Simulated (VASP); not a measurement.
# BaO (Fm-3m) in VASP: single point with PBE

Aim: the single point of BaO with PBE.

Everything below comes from runs of VASP 6.6.1. Logs are shortened: lines on timing, memory, paths and dates and some standing lists are left out, and cuts for length are marked.

## (1) The cell of the first run

Symmetry: Fm-3m, No. 225, cubic system. The conventional cell has a = 5.523 Å, b = 5.523 Å, c = 5.523 Å, α = 90.00°, β = 90.00°, γ = 90.00°. Ba (site symmetry m-3m) has 6 O at 2.76 Å within 3.6 Å. Within 3.6 Å of O (site symmetry m-3m) lie 6 Ba at 2.76 Å.

## (2) Single point, PBE

INCAR reads:

```
PREC     = Accurate       # precision mode
ENCUT    = 520            # plane-wave cutoff, eV
EDIFF    = 1E-7           # SCF threshold, eV
ISMEAR   = 0              # smearing method
SIGMA    = 0.1            # smearing width, eV
LREAL    = F              # projectors in reciprocal space
LASPH    = T              # aspherical terms in the spheres
NELM     = 100            # most SCF steps
ALGO     = Normal         # electronic algorithm
ISIF     = 2              # what is computed and relaxed
LWAVE    = F              # write WAVECAR
LCHARG   = F              # write CHGCAR
GGA      = PE             # functional
NBANDS   = 15             # bands
```

KPOINTS reads:

```
Automatic mesh
0
Gamma
  6 6 6
```

POSCAR reads:

```
BaO
1.0
    0.0000000000      2.7615000000      2.7615000000
    2.7615000000      0.0000000000      2.7615000000
    2.7615000000      2.7615000000      0.0000000000
Ba O
1 1
Direct
    0.0000000000      0.0000000000      0.0000000000
    0.5000000000      0.5000000000      0.5000000000
```

Potentials or basis: VASP PAW PBE potentials, release 64 (Ba_sv, O).

Command:

```sh
> cat potpaw_PBE.64/Ba_sv/POTCAR potpaw_PBE.64/O/POTCAR > POTCAR
> mpirun -np 1 vasp_std > vasp.out
```

OUTCAR:

```text
PREC = Accurate
   ENCUT = 520
   EDIFF = 1E-7
   ISMEAR = 0
   LREAL = F
   LASPH = T
   NELM = 100
   ISIF = 2
   GGA = PE

 ion  position               nearest neighbor table
   1  0.000  0.000  0.000-   2 2.76   2 2.76   2 2.76   2 2.76   2 2.76   2 2.76
   2  0.500  0.500  0.500-   1 2.76   1 2.76   1 2.76   1 2.76   1 2.76   1 2.76

  LATTYP: Found a face centered cubic cell.
 ALAT       =     5.5230000000

  Lattice vectors:

 A1 = (   0.0000000000,   2.7615000000,   2.7615000000)
 A2 = (   2.7615000000,   0.0000000000,   2.7615000000)
 A3 = (   2.7615000000,   2.7615000000,   0.0000000000)

Analysis of symmetry for initial positions (statically):
=====================================================================
 Subroutine PRICEL returns:
 Original cell was already a primitive cell.

 Routine SETGRP: Setting up the symmetry group for a
 face centered cubic supercell.

 Subroutine GETGRP returns: Found 48 space group operations
 (whereof 48 operations were pure point group operations)
 out of a pool of 48 trial point group operations.

The static configuration has the point symmetry O_h .

Analysis of symmetry for dynamics (positions and initial velocities):
=====================================================================
 Subroutine PRICEL returns:
 Original cell was already a primitive cell.

 Routine SETGRP: Setting up the symmetry group for a
 face centered cubic supercell.

 Subroutine GETGRP returns: Found 48 space group operations
 (whereof 48 operations were pure point group operations)
 out of a pool of 48 trial point group operations.

The dynamic configuration has the point symmetry O_h .

 Subroutine INISYM returns: Found 48 space group operations
 (whereof 48 operations are pure point group operations),
 and found     1 'primitive' translations

----------------------------------------------------------------------------------------

                                     Primitive cell

  volume of cell :      42.1177

  direct lattice vectors                    reciprocal lattice vectors
     0.000000000  2.761500000  2.761500000    -0.181061018  0.181061018  0.181061018
     2.761500000  0.000000000  2.761500000     0.181061018 -0.181061018  0.181061018
     2.761500000  2.761500000  0.000000000     0.181061018  0.181061018 -0.181061018

  length of vectors
     3.905350752  3.905350752  3.905350752     0.313606882  0.313606882  0.313606882

  position of ions in fractional coordinates (direct lattice)
     0.000000000  0.000000000  0.000000000
     0.500000000  0.500000000  0.500000000

  ion indices of the primitive-cell ions
   primitive index   ion index
                 1           1
                 2           2

----------------------------------------------------------------------------------------

 KPOINTS: Automatic mesh

Automatic generation of k-mesh.
 Grid dimensions read from file:
 generate k-points for:    6    6    6

 Generating k-lattice:

  Cartesian coordinates                     Fractional coordinates (reciprocal lattice)
    -0.030176836  0.030176836  0.030176836     0.166666667  0.000000000  0.000000000
     0.030176836 -0.030176836  0.030176836     0.000000000  0.166666667  0.000000000
     0.030176836  0.030176836 -0.030176836     0.000000000  0.000000000  0.166666667

  Length of vectors
     0.052267814  0.052267814  0.052267814

  Shift w.r.t. Gamma in fractional coordinates (k-lattice)
     0.000000000  0.000000000  0.000000000

 Subroutine IBZKPT returns following result:
 ===========================================

 Found     16 irreducible k-points:

 Following reciprocal coordinates:
            Coordinates               Weight
  0.000000  0.000000  0.000000      1.000000
  0.166667  0.000000  0.000000      8.000000
  0.333333  0.000000  0.000000      8.000000
  0.500000  0.000000  0.000000      4.000000
  0.166667  0.166667  0.000000      6.000000
  0.333333  0.166667  0.000000     24.000000
[... 8 lines left out ...]
 -0.333333  0.333333  0.166667     24.000000
 -0.333333  0.500000  0.166667     12.000000
   k-points           NKPTS =     16   k-points in BZ     NKDIM =     16   number of bands    NBANDS=     15
   number of dos      NEDOS =    301   number of ions     NIONS =      2
   total plane-waves  NPLWV =  27000
   dimension x,y,z NGX =    30 NGY =   30 NGZ =   30
   dimension x,y,z NGXF=    60 NGYF=   60 NGZF=   60
   ions per type =               1   1
   NGX,Y,Z   is equivalent  to a cutoff of  12.77, 12.77, 12.77 a.u.
   NGXF,Y,Z  is equivalent  to a cutoff of  25.54, 25.54, 25.54 a.u.
 SYSTEM =  unknown system
   PREC   = accura    normal or accurate (medium, high low for compatibility)
   ISTART =      0    job   : 0-new  1-cont  2-samecut
   ICHARG =      2    charge: 1-file 2-atom 10-const
   ISPIN  =      1    spin polarized calculation?
   LNONCOLLINEAR =      F non collinear calculations
   LSORBIT =      F    spin-orbit coupling
   LASPH  =      T    aspherical Exc in radial PAW
   ENCUT  =  520.0 eV  38.22 Ry    6.18 a.u.   7.26  7.26  7.26*2*pi/ulx,y,z
   NELM   =    100;   NELMIN=  2; NELMDL= -5     # of ELM steps
   EDIFF  = 0.1E-06   stopping-criterion for ELM
   LREAL  =      F    real-space projection
   EDIFFG = 0.1E-05   stopping-criterion for IOM
   NSW    =      0    number of steps for IOM
   IBRION =     -1    ionic relax: 0-MD 1-quasi-New 2-CG
   NFREE  =      0    steps in history (QN), initial steepest desc. (CG)
   ISIF   =      2    stress and relaxation
   ISYM   =      2    0-nonsym 1-usesym 2-fastsym
   POTIM  = 0.5000    time-step for ionic-motion
   TEBEG  =    0.0;   TEEND  =   0.0 temperature during run
   PSTRESS=    0.0 pullay stress
   NELECT =      16.0000    total number of electrons
   NUPDOWN=      -1.0000    fix difference up-down
   EMIN   =  10.00;   EMAX   =-10.00  energy-range for DOS
   EFERMI =   0.00;   METHOD = LEGACY
   ISMEAR =     0;   SIGMA  =   0.10  broadening in eV -4-tet -1-fermi 0-gaus
   EFERMI_NEDOS =   21; number of points for ismear=-14 and -15
   IALGO  =     38    algorithm
   IMIX   =      4    mixing-type and parameters
     AMIX     =   0.40;   BMIX     =  1.00
     AMIX_MAG =   1.60;   BMIX_MAG =  1.00
  volume/ion in A,a.u.               =      21.06       142.11
  Fermi-wavevector in a.u.,A,eV,Ry     =   1.185659  2.240571 19.126895  1.405787
  Thomas-Fermi vector in A             =   2.321848
   LORBIT       =      0    0 simple, 1 ext, 2 COOP (PROOUT), +10 PAW based schemes
   GGA     = PE    functional components
   LHFCALC =     F    Hartree Fock is set to
   AEXX    =    0.0000 exact exchange contribution
   IVDW    =     0    specifies the selected vdW correction
   LEPSILON=     F    determine dielectric tensor
   LRPA    =     F    only Hartree local field effects (RPA)
 non-spin polarized calculation
 Gauss-broadening in eV      SIGMA  =   0.10
  energy-cutoff  :      520.00
  volume of cell :       42.12
 maximum number of plane-waves:      1158
 NGX is ok and might be reduce to    30
   NGX = 15   NGY = 15   NGZ = 15

 number of electron      15.9999998 magnetization

 Free energy of the ion-electron system (eV)
  ---------------------------------------------------
  ext. energy  EPLUGINS =         0.00000000
  ---------------------------------------------------
  free energy    TOTEN  =       -11.78453513 eV

  energy without entropy =      -11.78453513  energy(sigma->0) =      -11.78453513

 E-fermi :   2.4013     XC(G=0):  -9.6598

 val. band max:        1.9394019904   @ k =   0.5000   0.5000   0.0000
 cond. band min:       3.8834302654   @ k =   0.5000   0.5000   0.0000
 fundamental gap:      1.9440282750
 Fermi energy:         2.4013278382

 k-point     1 :       0.0000    0.0000    0.0000
  band No.  band energies     occupation
      1     -23.9764      2.00000
      2     -13.1049      2.00000
      3      -8.4704      2.00000
      4      -8.4704      2.00000
      5      -8.4704      2.00000
      6       1.5737      2.00000
      7       1.5737      2.00000
      8       1.5737      2.00000
      9       5.5189      0.00000
     10       6.6148      0.00000
     11       6.6148      0.00000
     12       6.6148      0.00000
     13       8.9026      0.00000
     14       8.9026      0.00000
     15      11.9180      0.00000

 k-point     2 :       0.1667    0.0000    0.0000
  band No.  band energies     occupation
      1     -23.9121      2.00000
      2     -13.2916      2.00000
      3      -8.5318      2.00000
      4      -8.5020      2.00000
      5      -8.5020      2.00000
      6       1.0314      2.00000
      7       1.2360      2.00000
      8       1.2360      2.00000
      9       6.3447      0.00000
     10       6.7177      0.00000
     11       7.1254      0.00000
     12       7.1254      0.00000
     13       9.5933      0.00000
     14       9.5933      0.00000
     15      13.5288      0.00000

 k-point     3 :       0.3333    0.0000    0.0000
  band No.  band energies     occupation
      1     -23.7787      2.00000
      2     -13.6664      2.00000
      3      -8.6412      2.00000
      4      -8.5629      2.00000
      5      -8.5629      2.00000
      6       0.2364      2.00000
      7       0.6681      2.00000
      8       0.6681      2.00000
      9       6.5672      0.00000
     10       8.3541      0.00000
     11       8.3541      0.00000
     12       8.9046      0.00000
     13      11.1371      0.00000
     14      11.1371      0.00000
     15      15.8071      0.00000
[... 199 lines left out ...]
 k-point    15 :      -0.3333    0.3333    0.1667
  band No.  band energies     occupation
      1     -23.6525      2.00000
      2     -13.5910      2.00000
      3      -9.3391      2.00000
      4      -9.3303      2.00000
      5      -8.5619      2.00000
      6       0.4784      2.00000
      7       1.3613      2.00000
      8       1.3819      2.00000
      9       6.6841      0.00000
     10       6.9330      0.00000
     11       9.3301      0.00000
     12      10.5175      0.00000
     13      11.8979      0.00000
     14      13.8572      0.00000
     15      14.5070      0.00000

 k-point    16 :      -0.3333    0.5000    0.1667
  band No.  band energies     occupation
      1     -23.6346      2.00000
      2     -13.4415      2.00000
      3      -9.7760      2.00000
      4      -9.3201      2.00000
      5      -8.6741      2.00000
      6       0.8518      2.00000
      7       1.6900      2.00000
      8       1.8176      2.00000
      9       5.1947      0.00000
     10       8.1454      0.00000
     11       8.6382      0.00000
     12      11.5076      0.00000
     13      11.7323      0.00000
     14      14.0902      0.00000
     15      14.3496      0.00000

------------------------ aborting loop because EDIFF is reached ----------------------------------------

  FORCE on cell =-STRESS in cart. coord.  units (eV):
  Direction    XX          YY          ZZ          XY          YZ          ZX
  --------------------------------------------------------------------------------------
  -------------------------------------------------------------------------------------
  Total        0.9935599      0.9935599      0.9935599      0.0000000      0.0000000     -0.0000000
  in kB       37.7954465     37.7954465     37.7954465      0.0000000      0.0000000     -0.0000000
  external PRESSURE =      37.7954465 kB  Pullay stress =       0.0000000 kB

 VOLUME and BASIS-vectors are now :
 -----------------------------------------------------------------------------
  energy-cutoff  :      520.00
  volume of cell :       42.12
      direct lattice vectors                 reciprocal lattice vectors
     0.000000000  2.761500000  2.761500000    -0.181061018  0.181061018  0.181061018
     2.761500000  0.000000000  2.761500000     0.181061018 -0.181061018  0.181061018
     2.761500000  2.761500000  0.000000000     0.181061018  0.181061018 -0.181061018

 POSITION                                       TOTAL-FORCE (eV/Angst)
 -----------------------------------------------------------------------------------
      0.00000      0.00000      0.00000         0.000000     -0.000000     -0.000000
      2.76150      2.76150      2.76150        -0.000000      0.000000      0.000000
 -----------------------------------------------------------------------------------
    total drift:                                0.000000      0.000000      0.000000

  FREE ENERGIE OF THE ION-ELECTRON SYSTEM (eV)
  ---------------------------------------------------
  free  energy   TOTEN  =       -11.7845351333 eV

  energy  without entropy=      -11.7845351333  energy(sigma->0) =      -11.78453513
```

Run time: 16 s. Hardware: 1 thread of Intel Xeon 8259CL, shared host; peak memory 0.17 GiB.

What came out:

```
Free energy            : -11.7845 eV
Pressure               : 3.8 GPa
Band gap on the k mesh : 1.94 eV, direct
```

Levels at points of the mesh, in eV from the valence-band top:
```csv
k point,band 6,band 7,band 8,band 9,band 10,band 11
"(0.00, 0.00, 0.00)",-0.37,-0.37,-0.37,3.58,4.68,4.68
"(0.50, 0.00, 0.00)",-2.03,-1.52,-1.52,4.93,7.18,7.18
"(0.50, 0.50, 0.00)",-0.17,-0.17,0.00,1.94,6.00,8.92
```

Caveat: spin-orbit coupling is left out, which moves the levels of the heavy elements. PBE gaps usually lie below the measured ones, often by a third to a half.
